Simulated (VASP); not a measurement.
# Si (an interface model) in VASP: single point with PBE

Aim: the single point of Si (an interface model) with PBE.

Program: VASP 6.6.1. These are calculated values, not measurements. Logs are shortened: lines on timing, memory, paths and dates and some standing lists are left out, and cuts for length are marked.

### Step 1. The cell of the first run

The cell holds layers of an interface, 24 atoms: a = 3.868 Å, b = 3.868 Å, c = 37.895 Å, α = 90.00°, β = 90.00°, γ = 120.00°.

### Step 2. Single point, PBE

File INCAR:

```
ALGO     = Normal         # electronic algorithm
EDIFF    = 1E-7           # SCF threshold, eV
ENCUT    = 520            # plane-wave cutoff, eV
GGA      = PE             # functional
ISIF     = 2              # what is computed and relaxed
ISMEAR   = 0              # smearing method
LASPH    = T              # aspherical terms in the spheres
LCHARG   = T              # write CHGCAR
LELF     = T              # ELF
LREAL    = Auto         
LVHAR    = T            
LWAVE    = F              # write WAVECAR
NBANDS   = 66             # bands
NELM     = 60             # most SCF steps
PREC     = Accurate       # precision mode
SIGMA    = 0.05           # smearing width, eV
```

File KPOINTS:

```
k-points
0
Gamma
  12 12 1
```

File POSCAR:

```
Si
1.0
    3.8676454502      0.0000000000      0.0000000000
   -1.9338227251      3.3494792127      0.0000000000
    0.0000000000      0.0000000000     37.8950314364
Si
24
Direct
    0.0000000000      0.0000000000      0.0312500000
    0.3333333333      0.6666666667      0.0520833333
    0.6666666667      0.3333333333      0.1354166667
    0.3333333333      0.6666666667      0.1145833333
    0.6666666667      0.3333333333      0.1979166667
    0.0000000000      0.0000000000      0.2812500000
    0.3333333333      0.6666666667      0.3020833333
    0.6666666667      0.3333333333      0.3854166667
    0.3333333333      0.6666666667      0.3645833333
    0.0000000000      0.0000000000      0.2187500000
    0.6666666667      0.3333333333      0.4479166667
    0.0000000000      0.0000000000      0.4687500000
    0.0000000000      0.0000000000      0.9687500000
    0.3333333333      0.6666666667      0.9479166667
    0.6666666667      0.3333333333      0.8645833333
    0.3333333333      0.6666666667      0.8854166667
    0.6666666667      0.3333333333      0.8020833333
    0.0000000000      0.0000000000      0.7187500000
    0.3333333333      0.6666666667      0.6979166667
    0.6666666667      0.3333333333      0.6145833333
    0.3333333333      0.6666666667      0.6354166667
    0.0000000000      0.0000000000      0.7812500000
    0.6666666667      0.3333333333      0.5520833333
    0.0000000000      0.0000000000      0.5312500000
```

Potentials or basis: VASP PAW PBE potentials, release 64 (Si).

Command:

```console
$ cat potpaw_PBE.64/Si/POTCAR > POTCAR
$ mpirun -np 1 vasp_std > vasp.out
```

OUTCAR:

```text
EDIFF = 1E-7
   ENCUT = 520
   GGA = PE
   ISIF = 2
   ISMEAR = 0
   LASPH = T
   LREAL = Auto
   NELM = 60
   PREC = Accurate

 ion  position               nearest neighbor table
   1  0.000  0.000  0.031-   2 2.37   2 2.37   2 2.37  13 2.37
   2  0.333  0.667  0.052-   1 2.37   1 2.37   1 2.37   4 2.37
   3  0.667  0.333  0.135-   5 2.37   4 2.37   4 2.37   4 2.37
   4  0.333  0.667  0.115-   2 2.37   3 2.37   3 2.37   3 2.37
   5  0.667  0.333  0.198-  10 2.37  10 2.37  10 2.37   3 2.37
   6  0.000  0.000  0.281-   7 2.37   7 2.37   7 2.37  10 2.37
[... 16 lines left out ...]
  23  0.667  0.333  0.552-  24 2.37  24 2.37  24 2.37  20 2.37
  24  0.000  0.000  0.531-  23 2.37  23 2.37  23 2.37  12 2.37

  LATTYP: Found a hexagonal cell.
 ALAT       =     3.8676454502
 C/A-ratio  =     9.7979589712

  Lattice vectors:

 A1 = (   3.8676454502,   0.0000000000,   0.0000000000)
 A2 = (  -1.9338227251,   3.3494792127,   0.0000000000)
 A3 = (   0.0000000000,   0.0000000000,  37.8950314364)

Analysis of symmetry for initial positions (statically):
=====================================================================
 Subroutine PRICEL returns:
 Original cell was already a primitive cell.

 Routine SETGRP: Setting up the symmetry group for a
 hexagonal supercell.

 Subroutine GETGRP returns: Found 24 space group operations
 (whereof 12 operations were pure point group operations)
 out of a pool of 24 trial point group operations.

The static configuration has the point symmetry D_3h.
 The point group associated with its full space group is D_6h.

Analysis of symmetry for dynamics (positions and initial velocities):
=====================================================================
 Subroutine PRICEL returns:
 Original cell was already a primitive cell.

 Routine SETGRP: Setting up the symmetry group for a
 hexagonal supercell.

 Subroutine GETGRP returns: Found 24 space group operations
 (whereof 12 operations were pure point group operations)
 out of a pool of 24 trial point group operations.

The dynamic configuration has the point symmetry D_3h.
 The point group associated with its full space group is D_6h.

 Subroutine INISYM returns: Found 24 space group operations
 (whereof 12 operations are pure point group operations),
 and found     1 'primitive' translations

----------------------------------------------------------------------------------------

                                     Primitive cell

  volume of cell :     490.9149

  direct lattice vectors                    reciprocal lattice vectors
     3.867645450  0.000000000  0.000000000     0.258555241  0.149276938  0.000000000
    -1.933822725  3.349479213  0.000000000     0.000000000  0.298553876  0.000000000
     0.000000000  0.000000000 37.895031436     0.000000000  0.000000000  0.026388684

  length of vectors
     3.867645450  3.867645450 37.895031436     0.298553876  0.298553876  0.026388684

  position of ions in fractional coordinates (direct lattice)
     0.000000000  0.000000000  0.031250000
     0.333333333  0.666666667  0.052083333
     0.666666667  0.333333333  0.135416667
     0.333333333  0.666666667  0.114583333
     0.666666667  0.333333333  0.197916667
     0.000000000  0.000000000  0.281250000
[... 16 lines left out ...]
     0.666666667  0.333333333  0.552083333
     0.000000000  0.000000000  0.531250000

  ion indices of the primitive-cell ions
   primitive index   ion index
                 1           1
                 2           2
                 3           3
                 4           4
                 5           5
                 6           6
[... 16 lines left out ...]
                23          23
                24          24

----------------------------------------------------------------------------------------

 KPOINTS: k-points

Automatic generation of k-mesh.
 Grid dimensions read from file:
 generate k-points for:   12   12    1

 Generating k-lattice:

  Cartesian coordinates                     Fractional coordinates (reciprocal lattice)
     0.021546270  0.012439745  0.000000000     0.083333333  0.000000000  0.000000000
     0.000000000  0.024879490  0.000000000     0.000000000  0.083333333  0.000000000
     0.000000000  0.000000000  0.026388684     0.000000000  0.000000000  1.000000000

  Length of vectors
     0.024879490  0.024879490  0.026388684

  Shift w.r.t. Gamma in fractional coordinates (k-lattice)
     0.000000000  0.000000000  0.000000000

 Subroutine IBZKPT returns following result:
 ===========================================

 Found     19 irreducible k-points:

 Following reciprocal coordinates:
            Coordinates               Weight
  0.000000  0.000000  0.000000      1.000000
  0.083333 -0.000000  0.000000      6.000000
  0.166667 -0.000000  0.000000      6.000000
  0.250000  0.000000  0.000000      6.000000
  0.333333  0.000000  0.000000      6.000000
  0.416667  0.000000  0.000000      6.000000
[... 11 lines left out ...]
  0.333333  0.250000  0.000000     12.000000
  0.333333  0.333333  0.000000      2.000000
   k-points           NKPTS =     19   k-points in BZ     NKDIM =     19   number of bands    NBANDS=     66
   number of dos      NEDOS =    301   number of ions     NIONS =     24
   total plane-waves  NPLWV = 259200
   dimension x,y,z NGX =    30 NGY =   30 NGZ =  288
   dimension x,y,z NGXF=    60 NGYF=   60 NGZF=  576
   ions per type =              24
   NGX,Y,Z   is equivalent  to a cutoff of  12.90, 12.90, 12.63 a.u.
   NGXF,Y,Z  is equivalent  to a cutoff of  25.79, 25.79, 25.27 a.u.
 SYSTEM =  unknown system
   PREC   = accura    normal or accurate (medium, high low for compatibility)
   ISTART =      0    job   : 0-new  1-cont  2-samecut
   ICHARG =      2    charge: 1-file 2-atom 10-const
   ISPIN  =      1    spin polarized calculation?
   LNONCOLLINEAR =      F non collinear calculations
   LSORBIT =      F    spin-orbit coupling
   LASPH  =      T    aspherical Exc in radial PAW
   ENCUT  =  520.0 eV  38.22 Ry    6.18 a.u.   7.19  7.19 70.46*2*pi/ulx,y,z
   NELM   =     60;   NELMIN=  2; NELMDL= -5     # of ELM steps
   EDIFF  = 0.1E-06   stopping-criterion for ELM
   LREAL  =      T    real-space projection
   EDIFFG = 0.1E-05   stopping-criterion for IOM
   NSW    =      0    number of steps for IOM
   IBRION =     -1    ionic relax: 0-MD 1-quasi-New 2-CG
   NFREE  =      0    steps in history (QN), initial steepest desc. (CG)
   ISIF   =      2    stress and relaxation
   ISYM   =      2    0-nonsym 1-usesym 2-fastsym
   POTIM  = 0.5000    time-step for ionic-motion
   TEBEG  =    0.0;   TEEND  =   0.0 temperature during run
   PSTRESS=    0.0 pullay stress
   NELECT =      96.0000    total number of electrons
   NUPDOWN=      -1.0000    fix difference up-down
   EMIN   =  10.00;   EMAX   =-10.00  energy-range for DOS
   EFERMI =   0.00;   METHOD = LEGACY
   ISMEAR =     0;   SIGMA  =   0.05  broadening in eV -4-tet -1-fermi 0-gaus
   EFERMI_NEDOS =   21; number of points for ismear=-14 and -15
   IALGO  =     38    algorithm
   IMIX   =      4    mixing-type and parameters
     AMIX     =   0.40;   BMIX     =  1.00
     AMIX_MAG =   1.60;   BMIX_MAG =  1.00
  volume/ion in A,a.u.               =      20.45       138.04
  Fermi-wavevector in a.u.,A,eV,Ry     =   0.950232  1.795679 12.285267  0.902942
  Thomas-Fermi vector in A             =   2.078590
   LORBIT       =      0    0 simple, 1 ext, 2 COOP (PROOUT), +10 PAW based schemes
   GGA     = PE    functional components
   LHFCALC =     F    Hartree Fock is set to
   AEXX    =    0.0000 exact exchange contribution
   IVDW    =     0    specifies the selected vdW correction
   LEPSILON=     F    determine dielectric tensor
   LRPA    =     F    only Hartree local field effects (RPA)
 non-spin polarized calculation
 Gauss-broadening in eV      SIGMA  =   0.05
  energy-cutoff  :      520.00
  volume of cell :      490.91
 maximum number of plane-waves:     13279
 NGX is ok and might be reduce to    30
   NGX = 15   NGY = 15   NGZ =141

 number of electron      96.0000002 magnetization

 Free energy of the ion-electron system (eV)
  ---------------------------------------------------
  ext. energy  EPLUGINS =         0.00000000
  ---------------------------------------------------
  free energy    TOTEN  =      -130.18279687 eV

  energy without entropy =     -130.18279687  energy(sigma->0) =     -130.18279687

 E-fermi :   5.8648     XC(G=0):  -9.3251

 val. band max:        5.6503086800   @ k =   0.0000   0.0000   0.0000
 cond. band min:       6.2817784891   @ k =   0.4167   0.0000   0.0000
 fundamental gap:      0.6314698092
 Fermi energy:         5.8647774699

 k-point     1 :       0.0000    0.0000    0.0000
  band No.  band energies     occupation
      1      -6.2043      2.00000
      2      -6.1182      2.00000
      3      -6.1114      2.00000
      4      -5.8544      2.00000
      5      -5.8436      2.00000
      6      -5.4228      2.00000
[... 52 lines left out ...]
     59       8.0828      0.00000
     60       8.1620      0.00000

 k-point     2 :       0.0833   -0.0000    0.0000
  band No.  band energies     occupation
      1      -6.1250      2.00000
      2      -6.0390      2.00000
      3      -6.0321      2.00000
      4      -5.7757      2.00000
      5      -5.7647      2.00000
      6      -5.3446      2.00000
[... 52 lines left out ...]
     59       8.2737      0.00000
     60       8.3201      0.00000

 k-point     3 :       0.1667   -0.0000    0.0000
  band No.  band energies     occupation
      1      -5.8888      2.00000
      2      -5.8037      2.00000
      3      -5.7960      2.00000
      4      -5.5417      2.00000
      5      -5.5301      2.00000
      6      -5.1128      2.00000
[... 944 lines left out ...]
      6      -3.1684      2.00000
[... 52 lines left out ...]
     59       8.5893      0.00000
     60       9.0594      0.00000

 k-point    19 :       0.3333    0.3333    0.0000
  band No.  band energies     occupation
      1      -3.0780      2.00000
      2      -3.0780      2.00000
      3      -3.0147      2.00000
      4      -3.0130      2.00000
      5      -3.0030      2.00000
      6      -3.0012      2.00000
[... 52 lines left out ...]
     59       9.0457      0.00000
     60       9.0457      0.00000
 [bands above 60 left out]

------------------------ aborting loop because EDIFF is reached ----------------------------------------

  FORCE on cell =-STRESS in cart. coord.  units (eV):
  Direction    XX          YY          ZZ          XY          YZ          ZX
  --------------------------------------------------------------------------------------
  -------------------------------------------------------------------------------------
  Total       -0.6306881     -0.6306881      0.5711117      0.0000000      0.0000000      0.0000000
  in kB       -2.0583488     -2.0583488      1.8639120      0.0000000      0.0000000      0.0000000
  external PRESSURE =      -0.7509285 kB  Pullay stress =       0.0000000 kB

 VOLUME and BASIS-vectors are now :
 -----------------------------------------------------------------------------
  energy-cutoff  :      520.00
  volume of cell :      490.91
      direct lattice vectors                 reciprocal lattice vectors
     3.867645450  0.000000000  0.000000000     0.258555241  0.149276938  0.000000000
    -1.933822725  3.349479213  0.000000000     0.000000000  0.298553876  0.000000000
     0.000000000  0.000000000 37.895031436     0.000000000  0.000000000  0.026388684

 POSITION                                       TOTAL-FORCE (eV/Angst)
 -----------------------------------------------------------------------------------
      0.00000      0.00000      1.18422         0.000000     -0.000000      0.123699
     -0.00000      2.23299      1.97370         0.000000     -0.000000      0.047514
      1.93382      1.11649      5.13162        -0.000000      0.000000     -0.005854
     -0.00000      2.23299      4.34214        -0.000000     -0.000000     -0.009820
      1.93382      1.11649      7.50006        -0.000000      0.000000     -0.000986
      0.00000      0.00000     10.65798        -0.000000     -0.000000      0.000505
[... 16 lines left out ...]
      1.93382      1.11649     20.92122         0.000000     -0.000000      0.047514
      0.00000      0.00000     20.13174        -0.000000      0.000000      0.123699
 -----------------------------------------------------------------------------------
    total drift:                               -0.000000     -0.000000     -0.000000

  FREE ENERGIE OF THE ION-ELECTRON SYSTEM (eV)
  ---------------------------------------------------
  free  energy   TOTEN  =      -130.1827968657 eV

  energy  without entropy=     -130.1827968657  energy(sigma->0) =     -130.18279687
```

It took 32 min on 1 thread of Intel Xeon 8259CL, shared host; peak memory 0.74 GiB.

What came out:

```yaml
Free_energy: -130.1828 eV
Pressure: -0.1 GPa
Largest_force: 0.124 eV/Å
Band_gap_on_the_k_mesh: 0.63 eV (least direct gap 1.32 eV)
```

Forces on the atoms (eV/Å):
```
Si   0.000  0.000  0.124
Si   0.000  0.000  0.048
Si   0.000  0.000 -0.006
Si   0.000  0.000 -0.010
Si   0.000  0.000 -0.001
Si   0.000  0.000  0.001
Si   0.000  0.000  0.001
Si   0.000  0.000  0.010
Si   0.000  0.000  0.006
Si   0.000  0.000 -0.001
Si   0.000  0.000 -0.048
Si   0.000  0.000 -0.124
Si   0.000  0.000 -0.124
Si   0.000  0.000 -0.048
Si   0.000  0.000  0.006
Si   0.000  0.000  0.010
Si   0.000  0.000  0.001
Si   0.000  0.000 -0.001
Si   0.000  0.000 -0.001
Si   0.000  0.000 -0.010
Si   0.000  0.000 -0.006
Si   0.000  0.000  0.001
Si   0.000  0.000  0.048
Si   0.000  0.000  0.124
```

Caveat: semilocal functionals underestimate gaps, and a narrow one can read as zero.
